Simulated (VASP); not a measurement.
# SrMg2 (P6_3/mmc) in VASP: a series of runs

Runs on SrMg2. Level: PBEsol. Tasks: single point, relaxation of volume and atoms at fixed shape.

All numbers are computed with VASP 6.6.1; they aren't measurements. Logs are shortened: lines on timing, memory, paths and dates and some standing lists are left out, and cuts for length are marked.

### Step 1. The cell of the first run

It takes space group P6_3/mmc (No. 194, hexagonal). Conventional cell: a = 3.665 Å, b = 3.665 Å, c = 16.630 Å, α = 90.00°, β = 90.00°, γ = 120.00°. Within 4.8 Å of Sr (site symmetry -6m2) lie 6 Mg at 3.62 Å and 6 Sr at 3.66 Å. Mg (site symmetry 3m) has 9 Mg at 3.24 to 3.66 Å and 3 Sr at 3.62 Å within 4.3 Å.

### Step 2. Single point, PBEsol

The input, INCAR:

```
  PREC = Accurate
  ENCUT = 520
  EDIFF = 1E-7
  ISMEAR = -1
  SIGMA = 0.1
  LREAL = F
  LASPH = T
  NELM = 80
  ALGO = Normal
  ISIF = 2
  LWAVE = F
  LCHARG = T
  GGA = PS
  LELF = T
  LVHAR = T
  NBANDS = 23
```

The input, KPOINTS:

```
Automatic mesh
0
Gamma
  7 7 1
```

The input, POSCAR:

```
SrMg2
1.0
    3.6645914903      0.0000000000      0.0000000000
   -1.8322957452      3.1736293251      0.0000000000
    0.0000000000      0.0000000000     16.6297891332
Sr Mg
2 4
Direct
    0.3333333333      0.6666666667      0.2500000000
    0.6666666667      0.3333333333      0.7500000000
    0.6666666667      0.3333333333      0.4262904631
    0.6666666667      0.3333333333      0.0737095369
    0.3333333333      0.6666666667      0.9262904631
    0.3333333333      0.6666666667      0.5737095369
```

Potentials or basis: VASP PAW PBE potentials, release 64 (Sr_sv, Mg).

Launch:

```console
$ cat potpaw_PBE.64/Sr_sv/POTCAR potpaw_PBE.64/Mg/POTCAR > POTCAR
$ mpirun -np 1 vasp_std > vasp.out
```

OUTCAR:

```text
PREC = Accurate
   ENCUT = 520
   EDIFF = 1E-7
   ISMEAR = -1
   LREAL = F
   LASPH = T
   NELM = 80
   ISIF = 2
   GGA = PS

 ion  position               nearest neighbor table
   1  0.333  0.667  0.250-   3 3.62   4 3.62   3 3.62   4 3.62   3 3.62   4 3.62
   2  0.667  0.333  0.750-   5 3.62   6 3.62   5 3.62   6 3.62   5 3.62   6 3.62
   3  0.667  0.333  0.426-   6 3.24   6 3.24   6 3.24   1 3.62   1 3.62   1 3.62
   4  0.667  0.333  0.074-   5 3.24   5 3.24   5 3.24   1 3.62   1 3.62   1 3.62
   5  0.333  0.667  0.926-   4 3.24   4 3.24   4 3.24   2 3.62   2 3.62   2 3.62
   6  0.333  0.667  0.574-   3 3.24   3 3.24   3 3.24   2 3.62   2 3.62   2 3.62

  LATTYP: Found a hexagonal cell.
 ALAT       =     3.6645914903
 C/A-ratio  =     4.5379653304

  Lattice vectors:

 A1 = (   3.6645914903,   0.0000000000,   0.0000000000)
 A2 = (  -1.8322957452,   3.1736293251,   0.0000000000)
 A3 = (   0.0000000000,   0.0000000000,  16.6297891332)

Analysis of symmetry for initial positions (statically):
=====================================================================
 Subroutine PRICEL returns:
 Original cell was already a primitive cell.

 Routine SETGRP: Setting up the symmetry group for a
 hexagonal supercell.

 Subroutine GETGRP returns: Found 24 space group operations
 (whereof 12 operations were pure point group operations)
 out of a pool of 24 trial point group operations.

The static configuration has the point symmetry D_3d.
 The point group associated with its full space group is D_6h.

Analysis of symmetry for dynamics (positions and initial velocities):
=====================================================================
 Subroutine PRICEL returns:
 Original cell was already a primitive cell.

 Routine SETGRP: Setting up the symmetry group for a
 hexagonal supercell.

 Subroutine GETGRP returns: Found 24 space group operations
 (whereof 12 operations were pure point group operations)
 out of a pool of 24 trial point group operations.

The dynamic configuration has the point symmetry D_3d.
 The point group associated with its full space group is D_6h.

 Subroutine INISYM returns: Found 24 space group operations
 (whereof 12 operations are pure point group operations),
 and found     1 'primitive' translations

----------------------------------------------------------------------------------------

                                     Primitive cell

  volume of cell :     193.4054

  direct lattice vectors                    reciprocal lattice vectors
     3.664591490  0.000000000  0.000000000     0.272881712  0.157548330  0.000000000
    -1.832295745  3.173629325  0.000000000     0.000000000  0.315096660  0.000000000
     0.000000000  0.000000000 16.629789133     0.000000000  0.000000000  0.060133054

  length of vectors
     3.664591490  3.664591490 16.629789133     0.315096660  0.315096660  0.060133054

  position of ions in fractional coordinates (direct lattice)
     0.333333333  0.666666667  0.250000000
     0.666666667  0.333333333  0.750000000
     0.666666667  0.333333333  0.426290463
     0.666666667  0.333333333  0.073709537
     0.333333333  0.666666667  0.926290463
     0.333333333  0.666666667  0.573709537

  ion indices of the primitive-cell ions
   primitive index   ion index
                 1           1
                 2           2
                 3           3
                 4           4
                 5           5
                 6           6

----------------------------------------------------------------------------------------

 KPOINTS: Automatic mesh

Automatic generation of k-mesh.
 Grid dimensions read from file:
 generate k-points for:    7    7    1

 Generating k-lattice:

  Cartesian coordinates                     Fractional coordinates (reciprocal lattice)
     0.038983102  0.022506904  0.000000000     0.142857143  0.000000000  0.000000000
     0.000000000  0.045013809  0.000000000     0.000000000  0.142857143  0.000000000
     0.000000000  0.000000000  0.060133054     0.000000000  0.000000000  1.000000000

  Length of vectors
     0.045013809  0.045013809  0.060133054

  Shift w.r.t. Gamma in fractional coordinates (k-lattice)
     0.000000000  0.000000000  0.000000000

 Subroutine IBZKPT returns following result:
 ===========================================

 Found      8 irreducible k-points:

 Following reciprocal coordinates:
            Coordinates               Weight
  0.000000  0.000000  0.000000      1.000000
  0.142857 -0.000000  0.000000      6.000000
  0.285714  0.000000  0.000000      6.000000
  0.428571 -0.000000  0.000000      6.000000
  0.142857  0.142857  0.000000      6.000000
  0.285714  0.142857  0.000000     12.000000
  0.428571  0.142857  0.000000      6.000000
  0.285714  0.285714  0.000000      6.000000
   k-points           NKPTS =      8   k-points in BZ     NKDIM =      8   number of bands    NBANDS=     23
   number of dos      NEDOS =    301   number of ions     NIONS =      6
   total plane-waves  NPLWV =  98784
   dimension x,y,z NGX =    28 NGY =   28 NGZ =  126
   dimension x,y,z NGXF=    56 NGYF=   56 NGZF=  252
   ions per type =               2   4
   NGX,Y,Z   is equivalent  to a cutoff of  12.70, 12.70, 12.60 a.u.
   NGXF,Y,Z  is equivalent  to a cutoff of  25.40, 25.40, 25.19 a.u.
 SYSTEM =  unknown system
   PREC   = accura    normal or accurate (medium, high low for compatibility)
   ISTART =      0    job   : 0-new  1-cont  2-samecut
   ICHARG =      2    charge: 1-file 2-atom 10-const
   ISPIN  =      1    spin polarized calculation?
   LNONCOLLINEAR =      F non collinear calculations
   LSORBIT =      F    spin-orbit coupling
   LASPH  =      T    aspherical Exc in radial PAW
   ENCUT  =  520.0 eV  38.22 Ry    6.18 a.u.   6.81  6.81 30.92*2*pi/ulx,y,z
   NELM   =     80;   NELMIN=  2; NELMDL= -5     # of ELM steps
   EDIFF  = 0.1E-06   stopping-criterion for ELM
   LREAL  =      F    real-space projection
   EDIFFG = 0.1E-05   stopping-criterion for IOM
   NSW    =      0    number of steps for IOM
   IBRION =     -1    ionic relax: 0-MD 1-quasi-New 2-CG
   NFREE  =      0    steps in history (QN), initial steepest desc. (CG)
   ISIF   =      2    stress and relaxation
   ISYM   =      2    0-nonsym 1-usesym 2-fastsym
   POTIM  = 0.5000    time-step for ionic-motion
   TEBEG  =    0.0;   TEEND  =   0.0 temperature during run
   PSTRESS=    0.0 pullay stress
   NELECT =      28.0000    total number of electrons
   NUPDOWN=      -1.0000    fix difference up-down
   EMIN   =  10.00;   EMAX   =-10.00  energy-range for DOS
   EFERMI =   0.00;   METHOD = LEGACY
   ISMEAR =    -1;   SIGMA  =   0.10  broadening in eV -4-tet -1-fermi 0-gaus
   EFERMI_NEDOS =   21; number of points for ismear=-14 and -15
   IALGO  =     38    algorithm
   IMIX   =      4    mixing-type and parameters
     AMIX     =   0.40;   BMIX     =  1.00
     AMIX_MAG =   1.60;   BMIX_MAG =  1.00
  volume/ion in A,a.u.               =      32.23       217.53
  Fermi-wavevector in a.u.,A,eV,Ry     =   0.859616  1.624439 10.053893  0.738940
  Thomas-Fermi vector in A             =   1.976998
   LORBIT       =      0    0 simple, 1 ext, 2 COOP (PROOUT), +10 PAW based schemes
   GGA     = PS    functional components
   LHFCALC =     F    Hartree Fock is set to
   AEXX    =    0.0000 exact exchange contribution
   IVDW    =     0    specifies the selected vdW correction
   LEPSILON=     F    determine dielectric tensor
   LRPA    =     F    only Hartree local field effects (RPA)
 non-spin polarized calculation
  energy-cutoff  :      520.00
  volume of cell :      193.41
 maximum number of plane-waves:      5236
 NGX is ok and might be reduce to    28
   NGX = 13   NGY = 13   NGZ = 61

 number of electron      28.0000000 magnetization

 Free energy of the ion-electron system (eV)
  ---------------------------------------------------
  ext. energy  EPLUGINS =         0.00000000
  ---------------------------------------------------
  free energy    TOTEN  =        -9.54881234 eV

  energy without entropy =       -9.33944019  energy(sigma->0) =       -9.44412627

 E-fermi :   1.9795     XC(G=0):  -8.1327

 val. band max:        1.9452149923   @ k =   0.4286   0.1429   0.0000
 cond. band min:       2.0324612819   @ k =   0.4286  -0.0000   0.0000
 fundamental gap:      0.0872462896
 Fermi energy:         1.9795265389

 k-point     1 :       0.0000    0.0000    0.0000
  band No.  band energies     occupation
      1     -33.8377      2.00000
      2     -33.8377      2.00000
      3     -15.8843      2.00000
      4     -15.8842      2.00000
      5     -15.6029      2.00000
      6     -15.6029      2.00000
[... 15 lines left out ...]
     22       6.0834      0.00000
     23       7.1744      0.00000

 k-point     2 :       0.1429   -0.0000    0.0000
  band No.  band energies     occupation
      1     -33.8246      2.00000
      2     -33.8246      2.00000
      3     -15.8625      2.00000
      4     -15.8625      2.00000
      5     -15.7360      2.00000
      6     -15.7360      2.00000
[... 15 lines left out ...]
     22       6.2639      0.00000
     23       6.4524      0.00000

 k-point     3 :       0.2857    0.0000    0.0000
  band No.  band energies     occupation
      1     -33.7948      2.00000
      2     -33.7948      2.00000
      3     -16.0213      2.00000
      4     -16.0213      2.00000
      5     -15.8132      2.00000
      6     -15.8132      2.00000
[... 15 lines left out ...]
     22       5.5106      0.00000
     23       6.1492      0.00000

 k-point     4 :       0.4286   -0.0000    0.0000
  band No.  band energies     occupation
      1     -33.7708      2.00000
      2     -33.7708      2.00000
      3     -16.2380      2.00000
      4     -16.2380      2.00000
      5     -15.7731      2.00000
      6     -15.7731      2.00000
[... 15 lines left out ...]
     22       4.6180      0.00000
     23       5.7435      0.00000

 k-point     5 :       0.1429    0.1429    0.0000
  band No.  band energies     occupation
      1     -33.8031      2.00000
      2     -33.8031      2.00000
      3     -15.9252      2.00000
      4     -15.9252      2.00000
      5     -15.8270      2.00000
      6     -15.8269      2.00000
[... 15 lines left out ...]
     22       5.7441      0.00000
     23       5.8833      0.00000

 k-point     6 :       0.2857    0.1429    0.0000
  band No.  band energies     occupation
      1     -33.7762      2.00000
      2     -33.7762      2.00000
      3     -16.1375      2.00000
      4     -16.1375      2.00000
      5     -15.7946      2.00000
      6     -15.7946      2.00000
[... 15 lines left out ...]
     22       4.4578      0.00000
     23       4.9656      0.00000

 k-point     7 :       0.4286    0.1429    0.0000
  band No.  band energies     occupation
      1     -33.7641      2.00000
      2     -33.7641      2.00000
      3     -16.2280      2.00000
      4     -16.2280      2.00000
      5     -15.8379      2.00000
      6     -15.8379      2.00000
[... 15 lines left out ...]
     22       4.3199      0.00000
     23       4.3572      0.00000

 k-point     8 :       0.2857    0.2857    0.0000
  band No.  band energies     occupation
      1     -33.7611      2.00000
      2     -33.7611      2.00000
      3     -16.1396      2.00000
      4     -16.1396      2.00000
      5     -15.9671      2.00000
      6     -15.9671      2.00000
[... 15 lines left out ...]
     22       4.2395      0.00000
     23       4.3624      0.00000

------------------------ aborting loop because EDIFF is reached ----------------------------------------

  FORCE on cell =-STRESS in cart. coord.  units (eV):
  Direction    XX          YY          ZZ          XY          YZ          ZX
  --------------------------------------------------------------------------------------
  -------------------------------------------------------------------------------------
  Total        0.0280355      0.0280355     -0.0740860     -0.0000000      0.0000000     -0.0000000
  in kB        0.2322475      0.2322475     -0.6137316     -0.0000000      0.0000000     -0.0000000
  external PRESSURE =      -0.0497455 kB  Pullay stress =       0.0000000 kB

 VOLUME and BASIS-vectors are now :
 -----------------------------------------------------------------------------
  energy-cutoff  :      520.00
  volume of cell :      193.41
      direct lattice vectors                 reciprocal lattice vectors
     3.664591490  0.000000000  0.000000000     0.272881712  0.157548330  0.000000000
    -1.832295745  3.173629325  0.000000000     0.000000000  0.315096660  0.000000000
     0.000000000  0.000000000 16.629789133     0.000000000  0.000000000  0.060133054

 POSITION                                       TOTAL-FORCE (eV/Angst)
 -----------------------------------------------------------------------------------
     -0.00000      2.11575      4.15745        -0.000000      0.000000     -0.000000
      1.83230      1.05788     12.47234         0.000000     -0.000000     -0.000000
      1.83230      1.05788      7.08912        -0.000000     -0.000000      0.012644
      1.83230      1.05788      1.22577        -0.000000     -0.000000     -0.012644
     -0.00000      2.11575     15.40402        -0.000000      0.000000      0.012644
     -0.00000      2.11575      9.54067        -0.000000      0.000000     -0.012644
 -----------------------------------------------------------------------------------
    total drift:                               -0.000000      0.000000     -0.000000

  FREE ENERGIE OF THE ION-ELECTRON SYSTEM (eV)
  ---------------------------------------------------
  free  energy   TOTEN  =        -9.5488123373 eV

  energy  without entropy=       -9.3394401948  energy(sigma->0) =       -9.44412627
```

Wall time 34 s (1 thread of Intel Xeon Platinum 8488C (Sapphire Rapids), shared host); peak memory 0.3 GiB.

Results:

```
Free energy            : -9.5488 eV
Pressure               : 0.0 GPa
Largest force          : 0.013 eV/Å
Band gap on the k mesh : zero (band 14 reaches 2.17 eV, above the bottom of band 15 at 1.64 eV)
```

Forces on the atoms (eV/Å):
```
Sr   0.000  0.000  0.000
Sr   0.000  0.000  0.000
Mg   0.000  0.000  0.013
Mg   0.000  0.000 -0.013
Mg   0.000  0.000  0.013
Mg   0.000  0.000 -0.013
```

Caveat: the k points lie up to 0.38 Å⁻¹ apart; the PAW data sets were made with another functional, which shifts forces and pressure a little.

(Continued in part 2 of 2.)
